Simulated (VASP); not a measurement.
**G0W0 gap of ZrS2 against strain**

How does the quasiparticle gap of ZrS2 follow strain, and does the starting functional get the slope right? The cell is of the CdI2 type, one of the forms listed for this formula. The start is a cell from a database of measured crystal structures.

Calculated with VASP 6.6.1; PBE; plane waves and PAW (Zr_sv, S), in the first sound run; inputs show where later runs differ.

### Step 1. Starting point

Symmetry: P-3m1, No. 164, trigonal system. Conventional cell: a = 3.630 Å, b = 3.630 Å, c = 5.850 Å, α = 90.00°, β = 90.00°, γ = 120.00°. Nearest to Zr lie 6 S at 2.55 Å. Nearest to S lie 3 Zr at 2.55 Å. Farther neighbours and most contacts between anions are not listed.

As a file:

```cif
data_structure
_symmetry_space_group_name_H-M 'P 1'
_symmetry_Int_Tables_number 1
_cell_length_a 3.6300
_cell_length_b 3.6300
_cell_length_c 5.8500
_cell_angle_alpha 90.000
_cell_angle_beta 90.000
_cell_angle_gamma 120.000
_cell_volume 66.76
loop_
_atom_site_label
_atom_site_type_symbol
_atom_site_fract_x
_atom_site_fract_y
_atom_site_fract_z
_atom_site_occupancy
Zr1 Zr 0.00000 0.00000 0.00000 1
S2 S 0.66667 0.33333 0.75080 1
S3 S 0.33333 0.66667 0.24920 1
```

### Step 2. Relaxation

The atoms are relaxed first inside the given cell, which is kept (ISIF = 2), since band edges depend on the positions.

Input file INCAR:

```
SYSTEM = ZrS2
PREC = Accurate
ENCUT = 400
EDIFF = 1E-06
NELM = 100
ISMEAR = 0
SIGMA = 0.05
LREAL = .FALSE.
ALGO = Normal
GGA = PE
NBANDS = 18
LASPH = .TRUE.
LWAVE = .FALSE.
LCHARG = .FALSE.
KPAR = 8
IBRION = 2
NSW = 60
ISIF = 2
EDIFFG = -0.01
```

Input file POSCAR:

```
ZrS2
1.0
    3.6299990406      0.0000000000      0.0000000000
   -1.8149995203      3.1436713848      0.0000000000
    0.0000000000      0.0000000000      5.8500000000
Zr S
1 2
Direct
    0.0000000000      0.0000000000      0.0000000000
    0.6666666667      0.3333333333      0.7508000000
    0.3333333333      0.6666666667      0.2492000000
```

Input file KPOINTS:

```
Automatic mesh
0
Gamma
7 7 4
0 0 0
```

PAW data sets: Zr_sv and S (PBE family, release 64).

Command:

```console
$ mpirun -np 8 vasp_std
```

The log of the run:

```text
[banner, memory and clock lines left out]
running    8 mpi-ranks, on    1 nodes
 distrk:  each k-point on    1 cores,    8 groups
 distr:  one band on    1 cores,    1 groups

 POSCAR found type information on POSCAR ZrS
 POSCAR found :  2 types and       3 ions
|                                                                             |
|           W    W    AA    RRRRR   N    N  II  N    N   GGGG   !!!           |
|           W    W   A  A   R    R  NN   N  II  NN   N  G    G  !!!           |
|           W    W  A    A  R    R  N N  N  II  N N  N  G       !!!           |
|           W WW W  AAAAAA  RRRRR   N  N N  II  N  N N  G  GGG   !            |
|           WW  WW  A    A  R   R   N   NN  II  N   NN  G    G                |
|           W    W  A    A  R    R  N    N  II  N    N   GGGG   !!!           |
|                                                                             |
|     For optimal performance we recommend to set                             |
|       NCORE = 2 up to number-of-cores-per-socket                            |
|     NCORE specifies how many cores store one orbital (NPAR=cpu/NCORE).      |
|     This setting can greatly improve the performance of VASP for DFT.       |
|     The default, NCORE=1 might be grossly inefficient on modern             |
|     multi-core architectures or massively parallel machines. Do your        |
|     Unfortunately you need to use the default for GW and RPA                |
|     calculations (for HF NCORE is supported but not extensively tested      |
|     yet).                                                                   |
|                                                                             |

 LDA part: xc-table for (Slater+PW92), standard interpolation
 POSCAR, INCAR and KPOINTS ok, starting setup
 FFT: planning ... GRIDC
 FFT: planning ... GRID_SOFT
 FFT: planning ... GRID
 WAVECAR not read
 entering main loop
       N       E                     dE             d eps       ncg     rms          rms(c)
DAV:   1     0.143821527668E+03    0.14382E+03   -0.10586E+04  1016   0.102E+03
DAV:   2    -0.155029203686E+02   -0.15932E+03   -0.15558E+03  1322   0.262E+02
DAV:   3    -0.233165696053E+02   -0.78136E+01   -0.77828E+01  1710   0.542E+01
DAV:   4    -0.234179643123E+02   -0.10139E+00   -0.10130E+00  1384   0.611E+00
DAV:   5    -0.234215034966E+02   -0.35392E-02   -0.35385E-02  1546   0.856E-01    0.165E+01
DAV:   6    -0.214328200437E+02    0.19887E+01   -0.64100E+00  1142   0.145E+01    0.805E+00
DAV:   7    -0.213750538444E+02    0.57766E-01   -0.59384E-01  1480   0.424E+00    0.394E+00
DAV:   8    -0.213814054890E+02   -0.63516E-02   -0.87368E-02  1264   0.183E+00    0.720E-01
DAV:   9    -0.213812976335E+02    0.10786E-03   -0.11636E-02  1218   0.690E-01    0.522E-01
DAV:  10    -0.213816098205E+02   -0.31219E-03   -0.22798E-03  1250   0.347E-01    0.281E-01
DAV:  11    -0.213815369359E+02    0.72885E-04   -0.23997E-04  1228   0.109E-01    0.560E-02
DAV:  12    -0.213815613706E+02   -0.24435E-04   -0.87156E-05  1150   0.565E-02    0.403E-02
DAV:  13    -0.213815593010E+02    0.20696E-05   -0.66323E-06  1248   0.136E-02    0.160E-02
DAV:  14    -0.213815593682E+02   -0.67291E-07   -0.91560E-07   946   0.531E-03
   1 F= -.21381559E+02 E0= -.21381559E+02  d E =-.213816E+02
 curvature:   0.00 expect dE= 0.000E+00 dE for cont linesearch  0.000E+00
 trial: gam= 0.00000 g(F)=  0.937E-03 g(S)=  0.000E+00 ort = 0.000E+00 (trialstep = 0.100E+01)
 search vector abs. value=  0.937E-03
 bond charge predicted
       N       E                     dE             d eps       ncg     rms          rms(c)
DAV:   1    -0.213820954076E+02   -0.53611E-03   -0.49077E-02  1018   0.960E-01    0.150E-01
DAV:   2    -0.213822233552E+02   -0.12795E-03   -0.17822E-03  1164   0.232E-01    0.663E-02
DAV:   3    -0.213822198830E+02    0.34722E-05   -0.31278E-05  1646   0.336E-02    0.405E-02
DAV:   4    -0.213822179538E+02    0.19293E-05   -0.22152E-05  1156   0.249E-02    0.692E-03
DAV:   5    -0.213822175548E+02    0.39897E-06   -0.30022E-06  1102   0.987E-03
   2 F= -.21382218E+02 E0= -.21382218E+02  d E =-.658187E-03
 trial-energy change:   -0.000658  1 .order   -0.000661   -0.000937   -0.000385
 step:   1.6967(harm=  1.6967)  dis= 0.00807  next Energy=   -21.382354 (dE=-0.795E-03)
 bond charge predicted
       N       E                     dE             d eps       ncg     rms          rms(c)
DAV:   1    -0.213822947141E+02   -0.76760E-04   -0.24009E-02  1014   0.671E-01    0.107E-01
DAV:   2    -0.213823578198E+02   -0.63106E-04   -0.87965E-04  1174   0.163E-01    0.470E-02
DAV:   3    -0.213823559979E+02    0.18219E-05   -0.15235E-05  1640   0.234E-02    0.287E-02
DAV:   4    -0.213823548289E+02    0.11690E-05   -0.10972E-05  1174   0.175E-02    0.492E-03
DAV:   5    -0.213823546384E+02    0.19049E-06   -0.14113E-06   820   0.689E-03
   3 F= -.21382355E+02 E0= -.21382355E+02  d E =-.795270E-03
 curvature:  -0.85 expect dE=-0.252E-07 dE for cont linesearch -0.252E-07
 trial: gam=-0.00560 g(F)=  0.297E-07 g(S)=  0.000E+00 ort = 0.528E-05 (trialstep = 0.114E+01)
 search vector abs. value=  0.101E-09
 reached required accuracy - stopping structural energy minimisation
```

Elapsed: 11 s, on 8 MPI ranks of Intel Xeon Platinum 8488C (Sapphire Rapids), shared host; peak memory 1.4 GiB.

Lines that name or quote the potential files are left out of all logs, and their timing lines are given in words.

Parts of OUTCAR (step 2):

```text
ion  position               nearest neighbor table
   1  0.000  0.000  0.000-   2 2.55   3 2.55   3 2.55   2 2.55   2 2.55   3 2.55
   2  0.667  0.333  0.751-   1 2.55   1 2.55   1 2.55
   3  0.333  0.667  0.249-   1 2.55   1 2.55   1 2.55

  LATTYP: Found a hexagonal cell.
 ALAT       =     3.6299990406
 C/A-ratio  =     1.6115706739

 Subroutine GETGRP returns: Found 12 space group operations
 (whereof 12 operations were pure point group operations)

The static configuration has the point symmetry D_3d.

 Found     28 irreducible k-points:

   k-points           NKPTS =     28   k-points in BZ     NKDIM =     28   number of bands    NBANDS=     18

   dimension x,y,z NGX =    24 NGY =   24 NGZ =   40
   dimension x,y,z NGXF=    48 NGYF=   48 NGZF=   80

   ENCUT  =  400.0 eV  29.40 Ry    5.42 a.u.   5.92  5.92  9.54*2*pi/ulx,y,z

   NELECT =      24.0000    total number of electrons

 k-points in reciprocal lattice and weights: Automatic mesh
   0.00000000  0.00000000  0.00000000       0.005
   0.14285714  0.00000000  0.00000000       0.031
   0.28571429  0.00000000  0.00000000       0.031
   0.42857143  0.00000000  0.00000000       0.031
   0.14285714  0.14285714  0.00000000       0.031
   0.28571429  0.14285714  0.00000000       0.061
   0.42857143  0.14285714  0.00000000       0.031
   0.28571429  0.28571429  0.00000000       0.031
   0.00000000  0.00000000  0.25000000       0.010
[...]
0.42857143  0.14285714  0.50000000       0.031
   0.28571429  0.28571429  0.50000000       0.031

 average (electrostatic) potential at core
       1 -79.0290       2 -85.6343       3 -85.6343

 E-fermi :   5.1421

 k-point     1 :       0.0000    0.0000    0.0000
  band No.  band energies     occupation
    ...
      8       2.1086      2.00000
      9       2.1086      2.00000
     10       4.8069      2.00000
     11       4.8069      2.00000
     12       4.9055      2.00000
     13       6.4599      0.00000
     14       6.4599      0.00000
     15       7.1259      0.00000
     16       9.7302      0.00000
     17       9.7302      0.00000
    ...

 k-point     2 :       0.1429    0.0000    0.0000
  band No.  band energies     occupation
    ...
      8       1.9121      2.00000
      9       2.2283      2.00000
     10       3.6139      2.00000
     11       4.3036      2.00000
     12       4.8485      2.00000
     13       6.4906      0.00000
     14       7.0415      0.00000
     15       7.3808      0.00000
     16       9.4530      0.00000
     17       9.7302      0.00000
    ...

 k-point     3 :       0.2857    0.0000    0.0000
  band No.  band energies     occupation
    ...
      8       1.7333      2.00000
      9       2.0403      2.00000
     10       2.4096      2.00000
     11       3.7676      2.00000
     12       4.1182      2.00000
     13       6.1667      0.00000
     14       7.7412      0.00000
     15       8.0086      0.00000
     16      10.0799      0.00000
     17      10.0972      0.00000
    ...

  Total        1.1650554      1.1650554      0.8268585      0.0000000     -0.0000000     -0.0000000
  in kB       27.9613184     27.9613184     19.8445961      0.0000000     -0.0000000     -0.0000000
  external PRESSURE =      25.2557443 kB  Pullay stress =       0.0000000 kB

  energy-cutoff  :      400.00
  volume of cell :       66.76
      direct lattice vectors                 reciprocal lattice vectors
     3.629999041  0.000000000  0.000000000     0.275482166  0.159049703  0.000000000
    -1.814999520  3.143671385  0.000000000     0.000000000  0.318099406  0.000000000
     0.000000000  0.000000000  5.850000000     0.000000000  0.000000000  0.170940171

 POSITION                                       TOTAL-FORCE (eV/Angst)
 -----------------------------------------------------------------------------------
     -0.00000      0.00000      0.00000        -0.000000     -0.000000     -0.000000
      1.81500      1.04789      4.38411         0.000000     -0.000000     -0.000555
     -0.00000      2.09578      1.46589        -0.000000      0.000000      0.000555
 -----------------------------------------------------------------------------------
    total drift:                               -0.000000     -0.000000      0.000000

  FREE ENERGIE OF THE ION-ELECTRON SYSTEM (eV)
  ---------------------------------------------------
  free  energy   TOTEN  =       -21.3823546384 eV

  energy  without entropy=      -21.3823546384  energy(sigma->0) =      -21.38235464

 reached required accuracy - stopping structural energy minimisation

[... 3 further parts left out ...]
```

CONTCAR:

```
ZrS2
   1.00000000000000
     3.6299990406000000    0.0000000000000000    0.0000000000000000
    -1.8149995203000000    3.1436713848000002    0.0000000000000000
     0.0000000000000000    0.0000000000000000    5.8499999999999996
  Zr              S
     1     2
Direct
     0.0000000000000000    0.0000000000000000    0.0000000000000000
     0.6666666667000030    0.3333333332999970    0.7494213467530659
     0.3333333332999970    0.6666666667000030    0.2505786532469340
```

The run keeps the 12 symmetry operations of its start, so it cannot find a distortion of lower symmetry.

Step by step:

```
step  energy less that of the first step (eV)  largest force (eV/Å)
   1                                   0.0000                0.0985
   2                                  -0.0007                0.0405
   3                                  -0.0008                0.0006
```

The relaxed structure:

```cif
data_structure
_symmetry_space_group_name_H-M 'P 1'
_symmetry_Int_Tables_number 1
_cell_length_a 3.6300
_cell_length_b 3.6300
_cell_length_c 5.8500
_cell_angle_alpha 90.000
_cell_angle_beta 90.000
_cell_angle_gamma 120.000
_cell_volume 66.76
loop_
_atom_site_label
_atom_site_type_symbol
_atom_site_fract_x
_atom_site_fract_y
_atom_site_fract_z
_atom_site_occupancy
Zr1 Zr 0.00000 0.00000 0.00000 1
S2 S 0.66667 0.33333 0.74942 1
S3 S 0.33333 0.66667 0.25058 1
```

This step gave:

```yaml
free_energy_toten: -21.38 eV
fermi_energy: 5.142 eV
pressure: 2.526 GPa
```

At PBE, with these data sets, the largest force is down to 5.5e-4 eV/Å.

(Continued in part 2 of 5.)

[Lines on the potential files, build, host, timing and source positions are cut from VASP's logs without a mark.]

[Logs are printed without paths, hosts, clocks, repeated set-up lines and the standing remarks that a program may print on its own settings, such as how far it seeks lower states.]

[Hosts, paths, dates, database ids (printed as entryN), source tags and the programs' standing remarks are cut or masked in the printed files.]

[Pressures printed for these runs are not shown converged in the cutoff: they can be off by several GPa and have the wrong sign.]

[In band tables of VASP the shares of atoms and orbitals are scaled to a sum of 1 inside the atoms' spheres.]
